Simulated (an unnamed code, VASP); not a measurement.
# MoS2 in two plane-wave programs, part 3 of 3

Aim: how closely do two programs agree when they are given the same cell, functional and k mesh? The cell is taken from a series of runs on this material, whose earlier steps may have relaxed, scaled, displaced or heated it; both programs get it as it stands.

VASP 6.6.1 and the unnamed code.

So far: Starting point; VASP: zone-centre phonons, PBE.

### 3. The unnamed code: zone-centre phonons, PBE

Level of this step: the unnamed code beside VASP: Kohn-Sham DFT, plane waves, PBE (unnamed code).

The unnamed code runs on its default PAW (the set named soft_2) files.

The same cell, functional and mesh now go to the unnamed code, which takes its cutoff from its data sets.

input.yaml

```yaml
crystal:
  lattice:
    - [3.1851571084, 0.0, 0.0]
    - [-1.5925785542, 2.758426971, 0.0]
    - [0.0, 0.0, 14.7847909674]
  atoms:
    - { symbol: Mo, position: [0.3333333333, 0.6666666667, 0.25] }
    - { symbol: Mo, position: [0.6666666667, 0.3333333333, 0.75] }
    - { symbol: S, position: [0.3333333333, 0.6666666667, 0.6443108359] }
    - { symbol: S, position: [0.6666666667, 0.3333333333, 0.1443108359] }
    - { symbol: S, position: [0.3333333333, 0.6666666667, 0.8556891641] }
    - { symbol: S, position: [0.6666666667, 0.3333333333, 0.3556891641] }
kpoints:
  mp_grid: { grid: [12, 12, 3] }
hamiltonian:
  xc: pbe
scf:
  occupations: { method: fixed }
output:
  eigenvalues: true
phonons:
  method: dfpt
  dielectric: true
  rigid_motions: translations
  raman: true
```

Command:

```console
$ dft run input.yaml --threads 8 --pin off --max-ram 16384MiB --backend cpu --events-out ev --progress --plain --runs-dir out
```

Numbers of over 12 decimals in the logs are rounded to 6 here.

The program printed:

```text
Engine: dft, aarch64-unknown-linux-gnu
Pseudopotentials: kind: paw
Pseudopotential: Mo, paw, valence charge 14, recommended cutoff 420 eV (normal), Mo.paw
Pseudopotential: S, paw, valence charge 6, recommended cutoff 420 eV (normal), S.paw
Functional definition: PBE
  parameter kappa = 0.804
  parameter beta = 0.066725
  exchange = pbe_x(kappa = kappa, mu = beta*pi^2/3)
  correlation = pbe_c(beta = beta)
Crystal: 6 atoms, lattice volume = 129.900 Å³
Basis set: ecut = 420 eV, 2581 PW (Γ), exchange–correlation on 48×48×200 points (8 copies of the dense FFT grid, shifted against one another)
Bands: 32, of which v1, the nominal top of the filled ones, is band 26 counted from 1 (25 counted from 0)
Symmetry: 24 space group operations
k-points: 121 of 432 (irreducible under 2 space group operations, time reversal used)
Non-local potential: Mo, projectors of the file, l = 0: 3, l = 1: 2, l = 2: 2, l = 3: 1
Non-local potential: S, projectors of the file, l = 0: 2, l = 1: 2, l = 2: 2
PAW form: soft (Blöchl's): semilocal exchange-correlation on the pseudo side does not see the compensation charge
PAW one-centre angular grid: Mo, 590 points (default); XC on 64 Gauss nodes
PAW one-centre angular grid: S, 110 points (default); XC on 64 Gauss nodes
Initial density: superposition of atomic densities (neutral atoms: chi_scale 0, normalization atom), corrected by the library's trained network
Initial wavefunctions: pseudopotential atomic-orbital guess
Functional: x = pbe(κ = 0.804, μ = 0.219515), c = pbe(β = 0.066725)
SCF iter   1: F=—  HF=-13525.627985 eV  |F-HF|=—  |Δ(HF+E_count)|=         —  Δρ=4.99e-3  dr2=1.43e-2  ethr=1.77e-3  ⟨swp⟩=5.9  Hψ=16202  notcnv=0  defer=364
preconditioner: auto → Resta (q_TF=auto, 2.342 Å⁻¹)  ε∞=7.5  [insulator: Δε(μ)=1.426 eV  Ē_g=7.659 eV  n_scr=28 (ndim 8)  ℏωp=19.5 eV  f_vac=0.185  ε∞_Penn≈7.5]
SCF iter   2: F=—  HF=-13525.636100 eV  |F-HF|=—  |Δ(HF+E_count)|=   8.11e-3  Δρ=2.83e-3  dr2=3.28e-3  ethr=2.76e-5  ⟨swp⟩=2.9  Hψ=7813  notcnv=0  defer=478
SCF iter   3: F=—  HF=-13525.640571 eV  |F-HF|=—  |Δ(HF+E_count)|=   4.47e-3  Δρ=1.17e-3  dr2=1.57e-3  ethr=6.30e-6  ⟨swp⟩=2.0  Hψ=5546  notcnv=0  defer=480
SCF iter   4: F=—  HF=-13525.641271 eV  |F-HF|=—  |Δ(HF+E_count)|=   7.00e-4  Δρ=1.30e-4  dr2=4.71e-5  ethr=3.02e-6  ⟨swp⟩=2.0  Hψ=5416  notcnv=0  defer=484
SCF iter   5: F=—  HF=-13525.641290 eV  |F-HF|=—  |Δ(HF+E_count)|=   1.93e-5  Δρ=5.15e-5  dr2=1.13e-5  ethr=9.06e-8  ⟨swp⟩=2.0  Hψ=5799  notcnv=0  defer=241
SCF iter   6: F=—  HF=-13525.641291 eV  |F-HF|=—  |Δ(HF+E_count)|=   5.96e-7  Δρ=1.22e-5  dr2=2.88e-7  ethr=2.17e-8  ⟨swp⟩=2.0  Hψ=5223  notcnv=0  defer=224
SCF iter   7: F=—  HF=-13525.641292 eV  |F-HF|=—  |Δ(HF+E_count)|=   9.49e-7  Δρ=3.22e-6  dr2=1.48e-8  ethr=5.54e-10  ⟨swp⟩=2.0  Hψ=5684  notcnv=0  defer=216
SCF iter   8: F=—  HF=-13525.641292 eV  |F-HF|=—  |Δ(HF+E_count)|=   4.53e-8  Δρ=5.22e-7  dr2=3.49e-10  ethr=2.84e-11  ⟨swp⟩=2.0  Hψ=5808  notcnv=0  defer=216
SCF iter   9: F=-13525.641292 eV  HF=-13525.641292 eV  |F-HF|=6.18e-11  |Δ(HF+E_count)|=   1.33e-9  Δρ=1.17e-7  dr2=1.80e-11  ethr=1.00e-12  ⟨swp⟩=14.3  Hψ=26484  notcnv=0
SCF 1 converged in 9 iterations: F = -13525.641292 eV  dr2 = 1.80e-11
  greatest PAW one-centre occupation: 0.998 electrons in one spin orbital (limit 2), on the Mo atom at site 1 (counted from 0), in its partial waves of l = 0
NSCF: frozen V_eff on 4 k-points
DFPT response loops at Γ: preconditioner auto → none (the input reference at scf.mixing.eps_inf says where Resta's filter doesn't serve); β = 0.50; Broyden in place of MSR1
── the response to a field inside a basis, on 12×12×4 k-points: an SCF that follows is theirs, and a resumed run solves both again ──
Bands: 27, of which v1, the nominal top of the filled ones, is band 26 counted from 1 (25 counted from 0)
k-points: 84
Initial density: handed on by an earlier stage of this run
Initial wavefunctions: pseudopotential atomic-orbital guess (no wavefunctions were taken with the density)
Eigensolver: Dense (84 Hₖ)
SCF iter   1: F=—  HF=-13525.577967 eV  |F-HF|=—  |Δ(HF+E_count)|=         —  Δρ=2.28e-4  dr2=1.65e-5  ethr=1.00e-1
preconditioner: auto → Resta (q_TF=auto, 2.342 Å⁻¹)  ε∞=8.6  [insulator: Δε(μ)=1.504 eV  Ē_g=7.110 eV  n_scr=28 (ndim 8)  ℏωp=19.5 eV  f_vac=0.183  ε∞_Penn≈8.6]
SCF iter   2: F=—  HF=-13525.577977 eV  |F-HF|=—  |Δ(HF+E_count)|=   1.07e-5  Δρ=1.26e-4  dr2=5.67e-6  ethr=3.18e-8
SCF iter   3: F=—  HF=-13525.577982 eV  |F-HF|=—  |Δ(HF+E_count)|=   5.03e-6  Δρ=9.78e-6  dr2=1.01e-7  ethr=1.09e-8
SCF iter   4: F=—  HF=-13525.577982 eV  |F-HF|=—  |Δ(HF+E_count)|=   5.27e-8  Δρ=6.46e-6  dr2=1.46e-7  ethr=1.94e-10
SCF iter   5: F=—  HF=-13525.577982 eV  |F-HF|=—  |Δ(HF+E_count)|=   1.68e-8  Δρ=1.13e-6  dr2=2.53e-9  ethr=1.94e-10
SCF iter   6: F=—  HF=-13525.577982 eV  |F-HF|=—  |Δ(HF+E_count)|=   2.49e-9  Δρ=4.15e-7  dr2=7.09e-10  ethr=4.86e-12
SCF iter   7: F=-13525.577982 eV  HF=-13525.577982 eV  |F-HF|=1.82e-12  |Δ(HF+E_count)|=  4.35e-10  Δρ=1.24e-7  dr2=6.57e-11  ethr=1.36e-12
SCF 1 converged in 7 iterations: F = -13525.577982 eV  dr2 = 6.57e-11
DFPT response loops at Γ: mixed as the last ones told, above
DFPT response loops at Γ: mixed as the last ones told, above
SCF converged after 9 iterations
Free energy (F): -13525.641292 eV
[...]
ASR residual: 1.774e-4 → 0.000e0 eV/Å²; symmetrization residual: 2.008e-5 eV/Å²
  ASR residual per site (eV/Å²): 7.40e-5 7.40e-5 1.77e-4 1.77e-4 1.77e-4 1.77e-4
  Γ frequencies (cm⁻¹): 0.00 0.00 0.00 4.26 4.26 9.07 276.23 276.23 276.25 276.25 372.98 372.98 373.00 373.00 396.66 396.80 457.69 458.18
  ε∞ (high-frequency dielectric tensor):
       12.812299     0.000000     0.000000
        0.000000    12.812299     0.000000
        0.000000     0.000000     3.312212
  ε⁰ (static dielectric tensor: ions relaxed, cell fixed):
       12.952795    -0.000000     0.000000
       -0.000000    12.952795     0.000000
        0.000000     0.000000     3.317883
  ε⁰ − ε∞ (ionic part):
        0.140496    -0.000000    -0.000000
       -0.000000     0.140496     0.000000
       -0.000000     0.000000     0.005671
  softest optical mode at Γ: 4.26 cm⁻¹; the repairs (sum rule, projections) moved no ω² at Γ by more than (2.14 cm⁻¹)²
  Born effective charges Z* (e; rows j = field, columns β = displacement):
    site 0:
        -0.99578    0.00000    0.00000
        -0.00000   -0.99578   -0.00000
         0.00000   -0.00000   -0.24550
    site 1:
        -0.99578    0.00000    0.00000
        -0.00000   -0.99578   -0.00000
         0.00000   -0.00000   -0.24550
    site 2:
         0.49789    0.00000    0.00000
         0.00000    0.49789   -0.00000
        -0.00000    0.00000    0.12275
    site 3:
         0.49789   -0.00000   -0.00000
         0.00000    0.49789    0.00000
        -0.00000    0.00000    0.12275
    site 4:
         0.49789   -0.00000   -0.00000
         0.00000    0.49789    0.00000
        -0.00000    0.00000    0.12275
    site 5:
         0.49789    0.00000   -0.00000
         0.00000    0.49789   -0.00000
        -0.00000    0.00000    0.12275
  Z* charge neutrality: 9.019e-3 e pre-enforcement
  solved inside a basis spanned on kpoints, on 12×12×4 k-points transformed towards the longest dipole: ε∞ is read to err by 6.4e-2, Z* by 1.7e-2 e (field_mesh: kpoints solves on kpoints); Z* is corrected for what the basis lacks
  Raman tensors (in the event stream and the table raman_tensors.tsv): an entry may err by 5.2e-1 Å², one of the second-order susceptibility by 3.5e-19 pm/V (basis, points and sum rule); their sum over the sites missed zero by 7.105e-15 Å² ahead of its enforcement
  optical modes at Γ without the LO–TO term, one row a degenerate level:
      ω (cm⁻¹)  modes    IR ((D/Å)²/amu)  static Raman (Å⁴/amu)  depolarisation
          4.26      2             0.0000                 0.0058           0.750
          9.07      1             0.0000                 0.0000               —
        276.23      2             0.0000                 0.0000               —
        276.25      2             0.0000                 0.3087           0.750
        372.98      2             2.3808                 0.0000               —
        373.00      2             0.0000               831.3408           0.750
        396.66      1             0.0000                 0.0000               —
        396.80      1             0.0000               244.6992           0.006
        457.69      1             0.0724                 0.0000               —
        458.18      1             0.0000                 0.0000               —
  optical modes at Γ + LO–TO along q̂ = [1.0000, 0.0000, 0.0000]:
      ω (cm⁻¹)  modes    IR ((D/Å)²/amu)  static Raman (Å⁴/amu)  depolarisation
          4.26      2             0.0000                 0.0058           0.750
          9.07      1             0.0000                 0.0000               —
        276.23      2             0.0000                 0.0000               —
        276.25      2             0.0000                 0.3087           0.750
        372.98      1             1.1904                 0.0000               —
        373.00      2             0.0000               831.3408           0.750
        375.02      1             1.1904                 0.0000               —
        396.66      1             0.0000                 0.0000               —
        396.80      1             0.0000               244.6992           0.006
        457.69      1             0.0724                 0.0000               —
        458.18      1             0.0000                 0.0000               —
  optical modes at Γ + LO–TO along q̂ = [0.0000, 1.0000, 0.0000]:
      ω (cm⁻¹)  modes    IR ((D/Å)²/amu)  static Raman (Å⁴/amu)  depolarisation
          4.26      2             0.0000                 0.0058           0.750
          9.07      1             0.0000                 0.0000               —
        276.23      2             0.0000                 0.0000               —
        276.25      2             0.0000                 0.3087           0.750
        372.98      1             1.1904                 0.0000               —
        373.00      2             0.0000               831.3408           0.750
        375.02      1             1.1904                 0.0000               —
        396.66      1             0.0000                 0.0000               —
        396.80      1             0.0000               244.6992           0.006
        457.69      1             0.0724                 0.0000               —
        458.18      1             0.0000                 0.0000               —
  optical modes at Γ + LO–TO along q̂ = [0.0000, 0.0000, 1.0000]:
      ω (cm⁻¹)  modes    IR ((D/Å)²/amu)  static Raman (Å⁴/amu)  depolarisation
          4.26      2             0.0000                 0.0058           0.750
          9.07      1             0.0000                 0.0000               —
        276.23      2             0.0000                 0.0000               —
        276.25      2             0.0000                 0.3087           0.750
        372.98      2             2.3808                 0.0000               —
        373.00      2             0.0000               831.3408           0.750
        396.66      1             0.0000                 0.0000               —
        396.80      1             0.0000               244.6992           0.006
        458.09      1             0.0724                 0.0000               —
        458.18      1             0.0000                 0.0000               —
[key lines of the parts left out:]
Fermi energy:    7.614692 eV
```

Run time: 5.3 min. Hardware: 8 threads of Arm Neoverse V1, shared host; peak memory 3.7 GiB.

The column dr2 measures how far the density is from self-consistency, as an energy; F and HF (Harris–Foulkes) agree once it is small.

### 4. Side by side

Known differences besides the potentials themselves: fixed occupations in the unnamed code, narrow Gaussian smearing in VASP; VASP's response is taken on the typed mesh, the unnamed code refines its own for the field response alone; the cutoff is 420 eV in the unnamed code and 500 eV in VASP. Total energies have different zeros and are not compared.

Both answers:

```csv
quantity,unnamed code,VASP,difference
ε∞ xx,12.81,12.78,+0.22 %
ε∞ yy,12.81,12.78,+0.22 %
ε∞ zz,3.31,3.31,-0.04 %
Born charge of Mo1 (mean of the diagonal) (e),-0.75,-0.72,-0.02
Born charge of S3 (mean of the diagonal) (e),0.37,0.36,+0.01
```

Zone-centre modes by rising frequency (cm⁻¹; imaginary ones negative):

```csv
program,modes
unnamed code,"0.0, 0.0, 0.0, 4.3, 4.3, 9.1, 276.2, 276.2, 276.2, 276.2, 373.0, 373.0, 373.0, 373.0, 396.7, 396.8, 457.7, 458.2"
VASP,"-4.8, -4.8, -4.7, -0.1, -0.1, -0.1, 276.0, 276.0, 276.0, 276.0, 372.4, 372.4, 372.6, 372.6, 395.9, 401.1, 457.2, 457.7"
```

The two lists differ in the order or number of single and degenerate modes, so they aren't paired one by one; the r.m.s. figure in the results sets the two lists side by side in order.

### 5. Outcome

```json
{
 "r.m.s. difference of the optical zone-centre modes, each program's sorted by frequency (zone-centre phonons, PBE)": "5.0 cm⁻¹"
}
```

The r.m.s. difference of the optical zone-centre modes, each program's sorted by frequency is 5.0 cm⁻¹ (zone-centre phonons, PBE). What causes the difference of the zone-centre phonons, PBE pair stays open here. How closely two codes agree says nothing of how well the functional describes the real material.

[Lines on the potential files, build, host, timing and source positions are cut from VASP's logs without a mark.]

[Logs are printed without paths, hosts, clocks, repeated set-up lines and the standing remarks that a program may print on its own settings, such as how far it seeks lower states.]

[Hosts, paths, dates, database ids (printed as entryN), source tags and the programs' standing remarks are cut or masked in the printed files.]

[VASP runs that did not converge can be left out without a line of their own.]
